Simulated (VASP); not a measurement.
# BaLi2Mg2Si2 (R-3m) in VASP: single point with PBEsol

Aim: the single point of BaLi2Mg2Si2 with PBEsol.

All numbers are computed with VASP 6.6.1; they aren't measurements. Logs are shortened: lines on timing, memory, paths and dates and some standing lists are left out, and cuts for length are marked.

## (1) The cell of the first run

Symmetry: R-3m, No. 166, trigonal system. Conventional cell: a = 4.557 Å, b = 4.557 Å, c = 25.931 Å, α = 90.00°, β = 90.00°, γ = 120.00°. Within 4.6 Å of Ba (site symmetry -3m) lie 2 Mg at 3.52 Å and 6 Si at 3.54 Å and 6 Li at 3.62 Å and 6 Ba at 4.56 Å. Within 3.8 Å of Mg (site symmetry 3m) lie 4 Si at 2.76 to 2.87 Å and 6 Li at 2.82 to 3.72 Å and 3 Mg at 3.08 Å and 1 Ba at 3.52 Å. Li (site symmetry 3m) has 3 Si at 2.63 Å and 6 Mg at 2.82 to 3.72 Å and 3 Ba at 3.62 Å and 1 Li at 3.66 Å within 3.8 Å. Within 3.6 Å of Si (site symmetry 3m) lie 3 Li at 2.63 Å and 4 Mg at 2.76 to 2.87 Å and 3 Ba at 3.54 Å.

## (2) Single point, PBEsol

Input file POSCAR:

```
BaLi2Mg2Si2
1.0
    2.2784040000      3.9463070000      0.0000000000
   -2.2784040000      3.9463070000      0.0000000000
   -2.2784040000      1.3154320000      8.6438000000
Ba Mg Li Si
1 2 2 2
Direct
    0.0000000000      0.0000000000      0.0000000000
    0.8643900000      0.2712200000      0.5931700000
    0.1356100000      0.7287800000      0.4068300000
    0.4294100000      0.1411800000      0.2882300000
    0.5705900000      0.8588200000      0.7117700000
    0.7579000000      0.4842000000      0.2737000000
    0.2421000000      0.5158000000      0.7263000000
```

Input file INCAR.step1:

```
SYSTEM = BaLi2Mg2Si2
  PREC = Accurate
  ENCUT = 520
  EDIFF = 1E-7
  ISMEAR = 1
  SIGMA = 0.0684
  LREAL = .FALSE.
  LASPH = .TRUE.
  NELM = 80
  ALGO = Normal
  ISIF = 2
  LWAVE = .FALSE.
  LCHARG = .TRUE.
  GGA = PS
  NBANDS = 23
```

Input file KPOINTS.step1:

```
regular mesh
0
G
  7 7 7
  0 0 0
```

Input file INCAR.step2:

```
SYSTEM = BaLi2Mg2Si2
  PREC = Accurate
  ENCUT = 520
  EDIFF = 1E-7
  ISMEAR = -5
  SIGMA = 0.0684
  LREAL = .FALSE.
  LASPH = .TRUE.
  NELM = 80
  ALGO = Normal
  ISIF = 2
  LWAVE = .FALSE.
  LCHARG = .FALSE.
  GGA = PS
  LORBIT = 11
  NBANDS = 23
  NEDOS = 2001
  ICHARG = 11
```

Input file KPOINTS.step2:

```
regular mesh
0
G
  11 11 11
  0 0 0
```

Potentials or basis: VASP PAW PBE potentials, release 64 (Ba_sv, Mg, Li_sv, Si).

Command:

```bash
cat potpaw_PBE.64/Ba_sv/POTCAR potpaw_PBE.64/Mg/POTCAR potpaw_PBE.64/Li_sv/POTCAR potpaw_PBE.64/Si/POTCAR > POTCAR
cp INCAR.step1 INCAR
cp KPOINTS.step1 KPOINTS
mpirun -np 1 vasp_std > vasp.out
cp INCAR.step2 INCAR
cp KPOINTS.step2 KPOINTS
mpirun -np 1 vasp_std > vasp.out
```

OUTCAR:

```text
SYSTEM = BaLi2Mg2Si2
   PREC = Accurate
   ENCUT = 520
   EDIFF = 1E-7
   ISMEAR = -5
   LREAL = .FALSE.
   LASPH = .TRUE.
   NELM = 80
   ISIF = 2
   GGA = PS
   LORBIT = 11
   ICHARG = 11

 ion  position               nearest neighbor table
   1  0.000  0.000  0.000-   2 3.52   3 3.52   7 3.54   6 3.54   7 3.54   6 3.54   6 3.54   7 3.54
                             4 3.62   5 3.62   4 3.62   5 3.62   5 3.62   4 3.62
   2  0.864  0.271  0.593-   6 2.76   5 2.82   5 2.82   5 2.82   7 2.87   7 2.87   7 2.87   3 3.08
                             3 3.08   3 3.08   1 3.52
   3  0.136  0.729  0.407-   7 2.76   4 2.82   4 2.82   4 2.82   6 2.87   6 2.87   6 2.87   2 3.08
                             2 3.08   2 3.08   1 3.52
   4  0.429  0.141  0.288-   6 2.63   6 2.63   6 2.63   3 2.82   3 2.82   3 2.82   1 3.62   1 3.62
                             1 3.62
   5  0.571  0.859  0.712-   7 2.63   7 2.63   7 2.63   2 2.82   2 2.82   2 2.82   1 3.62   1 3.62
                             1 3.62
   6  0.758  0.484  0.274-   4 2.63   4 2.63   4 2.63   2 2.76   3 2.87   3 2.87   3 2.87   1 3.54
                             1 3.54   1 3.54
   7  0.242  0.516  0.726-   5 2.63   5 2.63   5 2.63   3 2.76   2 2.87   2 2.87   2 2.87   1 3.54
                             1 3.54   1 3.54

  LATTYP: Found a trigonal (rhomboedric) cell.
 ALAT       =     9.0353065567
 COS(alpha) =     0.8728238481

  Lattice vectors:

 A1 = (   2.2784040000,   1.3154320000,   8.6438000000)
 A2 = (  -2.2784040000,   1.3154320000,   8.6438000000)
 A3 = (   0.0000000000,  -2.6308750000,   8.6438000000)

Analysis of symmetry for initial positions (statically):
=====================================================================
 Subroutine PRICEL returns:
 Original cell was already a primitive cell.

 Routine SETGRP: Setting up the symmetry group for a
 trigonal (rhombohedral) supercell.

 Subroutine GETGRP returns: Found 12 space group operations
 (whereof 12 operations were pure point group operations)
 out of a pool of 12 trial point group operations.

The static configuration has the point symmetry D_3d.

Analysis of symmetry for dynamics (positions and initial velocities):
=====================================================================
 Subroutine PRICEL returns:
 Original cell was already a primitive cell.

 Routine SETGRP: Setting up the symmetry group for a
 trigonal (rhombohedral) supercell.

 Subroutine GETGRP returns: Found 12 space group operations
 (whereof 12 operations were pure point group operations)
 out of a pool of 12 trial point group operations.

The dynamic configuration has the point symmetry D_3d.

 Subroutine INISYM returns: Found 12 space group operations
 (whereof 12 operations are pure point group operations),
 and found     1 'primitive' translations

----------------------------------------------------------------------------------------

                                     Primitive cell

  volume of cell :     155.4377

  direct lattice vectors                    reciprocal lattice vectors
     2.278404000  3.946307000  0.000000000     0.219451862  0.126700736  0.038563340
    -2.278404000  3.946307000  0.000000000    -0.219451862  0.126700736 -0.077126519
    -2.278404000  1.315432000  8.643800000     0.000000000  0.000000000  0.115689859

  length of vectors
     4.556804113  4.556804113  9.035306557     0.256318800  0.264878644  0.115689859

  position of ions in fractional coordinates (direct lattice)
     0.000000000  0.000000000  0.000000000
     0.864390000  0.271220000  0.593170000
     0.135610000  0.728780000  0.406830000
     0.429410000  0.141180000  0.288230000
     0.570590000  0.858820000  0.711770000
     0.757900000  0.484200000  0.273700000
     0.242100000  0.515800000  0.726300000

  ion indices of the primitive-cell ions
   primitive index   ion index
                 1           1
                 2           2
                 3           3
                 4           4
                 5           5
                 6           6
                 7           7

----------------------------------------------------------------------------------------

 KPOINTS: regular mesh

Automatic generation of k-mesh.
 Grid dimensions read from file:
 generate k-points for:   11   11   11

 Generating k-lattice:

  Cartesian coordinates                     Fractional coordinates (reciprocal lattice)
     0.019950169  0.011518249  0.003505758     0.090909091  0.000000000  0.000000000
    -0.019950169  0.011518249 -0.007011502     0.000000000  0.090909091  0.000000000
     0.000000000  0.000000000  0.010517260     0.000000000  0.000000000  0.090909091

  Length of vectors
     0.023301709  0.024079877  0.010517260

  Shift w.r.t. Gamma in fractional coordinates (k-lattice)
     0.000000000  0.000000000  0.000000000

 TETIRR: Found   1950 inequivalent tetrahedra from     7986

 Subroutine IBZKPT returns following result:
 ===========================================

 Found    146 irreducible k-points:

 Following reciprocal coordinates:
            Coordinates               Weight
  0.000000  0.000000  0.000000      1.000000
  0.090909  0.000000  0.000000      6.000000
  0.181818  0.000000 -0.000000      6.000000
  0.272727  0.000000  0.000000      6.000000
  0.363636  0.000000 -0.000000      6.000000
  0.454545  0.000000  0.000000      6.000000
[... 16 lines left out ...]
 -0.181818  0.181818  0.000000     12.000000
 -0.090909  0.181818 -0.000000     12.000000
 [... further k-points ...]
   k-points           NKPTS =    146   k-points in BZ     NKDIM =    146   number of bands    NBANDS=     23
   number of dos      NEDOS =   2001   number of ions     NIONS =      7
   total plane-waves  NPLWV =  90720
   dimension x,y,z NGX =    36 NGY =   36 NGZ =   70
   dimension x,y,z NGXF=    72 NGYF=   72 NGZF=  140
   ions per type =               1   2   2   2
   NGX,Y,Z   is equivalent  to a cutoff of  13.13, 13.13, 12.88 a.u.
   NGXF,Y,Z  is equivalent  to a cutoff of  26.27, 26.27, 25.76 a.u.
 SYSTEM =  BaLi2Mg2Si2
   PREC   = accura    normal or accurate (medium, high low for compatibility)
   ISTART =      0    job   : 0-new  1-cont  2-samecut
   ICHARG =     11    charge: 1-file 2-atom 10-const
   ISPIN  =      1    spin polarized calculation?
   LNONCOLLINEAR =      F non collinear calculations
   LSORBIT =      F    spin-orbit coupling
   LASPH  =      T    aspherical Exc in radial PAW
   ENCUT  =  520.0 eV  38.22 Ry    6.18 a.u.   8.47  8.47 16.80*2*pi/ulx,y,z
   NELM   =     80;   NELMIN=  2; NELMDL=  0     # of ELM steps
   EDIFF  = 0.1E-06   stopping-criterion for ELM
   LREAL  =      F    real-space projection
   EDIFFG = 0.1E-05   stopping-criterion for IOM
   NSW    =      0    number of steps for IOM
   IBRION =     -1    ionic relax: 0-MD 1-quasi-New 2-CG
   NFREE  =      0    steps in history (QN), initial steepest desc. (CG)
   ISIF   =      2    stress and relaxation
   ISYM   =      2    0-nonsym 1-usesym 2-fastsym
   POTIM  = 0.5000    time-step for ionic-motion
   TEBEG  =    0.0;   TEEND  =   0.0 temperature during run
   PSTRESS=    0.0 pullay stress
   NELECT =      28.0000    total number of electrons
   NUPDOWN=      -1.0000    fix difference up-down
   EMIN   =  10.00;   EMAX   =-10.00  energy-range for DOS
   EFERMI =   0.00;   METHOD = LEGACY
   ISMEAR =    -5;   SIGMA  =   0.07  broadening in eV -4-tet -1-fermi 0-gaus
   EFERMI_NEDOS =   21; number of points for ismear=-14 and -15
   IALGO  =     38    algorithm
   IMIX   =      4    mixing-type and parameters
     AMIX     =   0.40;   BMIX     =  1.00
     AMIX_MAG =   1.60;   BMIX_MAG =  1.00
  volume/ion in A,a.u.               =      22.21       149.85
  Fermi-wavevector in a.u.,A,eV,Ry     =   0.924575  1.747193 11.630786  0.854839
  Thomas-Fermi vector in A             =   2.050335
   LORBIT       =     11    0 simple, 1 ext, 2 COOP (PROOUT), +10 PAW based schemes
   GGA     = PS    functional components
   LHFCALC =     F    Hartree Fock is set to
   AEXX    =    0.0000 exact exchange contribution
   IVDW    =     0    specifies the selected vdW correction
   LEPSILON=     F    determine dielectric tensor
   LRPA    =     F    only Hartree local field effects (RPA)
 non-spin polarized calculation
 Fermi weights with tetrahedron method with Bloechl corrections
  energy-cutoff  :      520.00
  volume of cell :      155.44
 maximum number of plane-waves:      4233
 NGX is ok and might be reduce to    36

 number of electron      28.0000003 magnetization

 Free energy of the ion-electron system (eV)
  ---------------------------------------------------
  ext. energy  EPLUGINS =         0.00000000
  ---------------------------------------------------
  free energy    TOTEN  =       -23.28225069 eV

  energy without entropy =      -23.28225069  energy(sigma->0) =      -23.28225069

 E-fermi :   3.1765     XC(G=0):  -8.7907

 val. band max:        3.3004077922   @ k =   0.0000   0.0000   0.1818
 cond. band min:       3.1601490178   @ k =  -0.0909   0.4545   0.0909
 fundamental gap:     -0.1402587744
 Fermi energy:         3.1765325769

 k-point     1 :       0.0000    0.0000    0.0000
  band No.  band energies     occupation
      1     -42.1050      2.00000
      2     -42.1046      2.00000
      3     -24.7064      2.00000
      4     -10.0542      2.00000
      5      -9.8002      2.00000
      6      -9.8002      2.00000
[... 15 lines left out ...]
     22       6.3042      0.00000
     23       6.3042      0.00000

 k-point     2 :       0.0909    0.0000    0.0000
  band No.  band energies     occupation
      1     -42.1050      2.00000
      2     -42.1046      2.00000
      3     -24.7046      2.00000
      4     -10.0467      2.00000
      5      -9.8306      2.00000
      6      -9.8067      2.00000
[... 564 lines left out ...]
 k-point    24 :      -0.0909    0.1818   -0.0000
  band No.  band energies     occupation
      1     -42.1049      2.00000
      2     -42.1045      2.00000
      3     -24.6956      2.00000
      4     -10.0098      2.00000
      5      -9.9690      2.00000
      6      -9.8448      2.00000
[... 15 lines left out ...]
     22       7.2328      0.00000
     23       7.5808      0.00000

 [... further k-points ...]
[... 5 lines left out ...]
  --------------------------------------------------------------------------------------
  -------------------------------------------------------------------------------------
  Total       -0.4231169     -0.4231159     -0.0841029      0.0000000      0.0000000      0.0000000
  in kB       -4.3612864     -4.3612765     -0.8668925      0.0000000      0.0000004      0.0000000
  external PRESSURE =      -3.1964851 kB  Pullay stress =       0.0000000 kB

 VOLUME and BASIS-vectors are now :
 -----------------------------------------------------------------------------
  energy-cutoff  :      520.00
  volume of cell :      155.44
      direct lattice vectors                 reciprocal lattice vectors
     2.278404000  3.946307000  0.000000000     0.219451862  0.126700736  0.038563340
    -2.278404000  3.946307000  0.000000000    -0.219451862  0.126700736 -0.077126519
    -2.278404000  1.315432000  8.643800000     0.000000000  0.000000000  0.115689859

 POSITION                                       TOTAL-FORCE (eV/Angst)
 -----------------------------------------------------------------------------------
      0.00000      0.00000      0.00000         0.000000      0.000000      0.000000
      0.00000      5.26174      5.12724         0.000000      0.000000     -0.006734
     -2.27840      3.94631      3.51656         0.000000     -0.000000      0.006734
      0.00000      2.63087      2.49140        -0.000000     -0.000000      0.035677
     -2.27840      6.57718      6.15240        -0.000000      0.000000     -0.035677
      0.00000      5.26174      2.36581         0.000000      0.000000     -0.051955
     -2.27840      3.94630      6.27799        -0.000000     -0.000000      0.051955
 -----------------------------------------------------------------------------------
    total drift:                                0.000000      0.000000      0.000000

  FREE ENERGIE OF THE ION-ELECTRON SYSTEM (eV)
  ---------------------------------------------------
  free  energy   TOTEN  =       -23.2822506870 eV

  energy  without entropy=      -23.2822506870  energy(sigma->0) =      -23.28225069

 total charge

# of ion       s       p       d       tot
------------------------------------------
    1        2.017   5.581   0.322   7.920
    2        0.191   0.146   0.020   0.357
    3        0.191   0.146   0.020   0.357
    4        2.032   0.076   0.000   2.108
    5        2.032   0.076   0.000   2.108
    6        0.769   0.881   0.000   1.650
    7        0.769   0.881   0.000   1.650
--------------------------------------------------
tot          7.999   7.787   0.363  16.149
```

Run time: 14 min. Hardware: 1 thread of Oxide Virtual Turin-like, shared host; peak memory 0.66 GiB.

What came out:

- Valence electrons inside the program's atomic spheres: Ba 7.92; Mg 0.36; Li 2.11; Si 1.65

Levels at points of the mesh, in eV from the Fermi level:
| k point | band 10 | band 11 | band 12 | band 13 | band 14 | band 15 | band 16 | band 17 | band 18 | band 19 |
| --- | --- | --- | --- | --- | --- | --- | --- | --- | --- | --- |
| (0.00, 0.00, 0.00) | -0.46 | -0.46 | -0.14 | 0.19 | 0.19 | 0.44 | 1.79 | 1.79 | 2.06 | 2.17 |

Caveat: the cutoff is under 1.25 times the usual one of these potentials, so pressure, stress and relaxed cells hold a basis-set (Pulay) error; the PAW data sets were made with another functional, which shifts forces and pressure a little; spin-orbit coupling is left out, which moves the levels of the heavy elements; tetrahedron occupations give inexact forces and stress in metals.
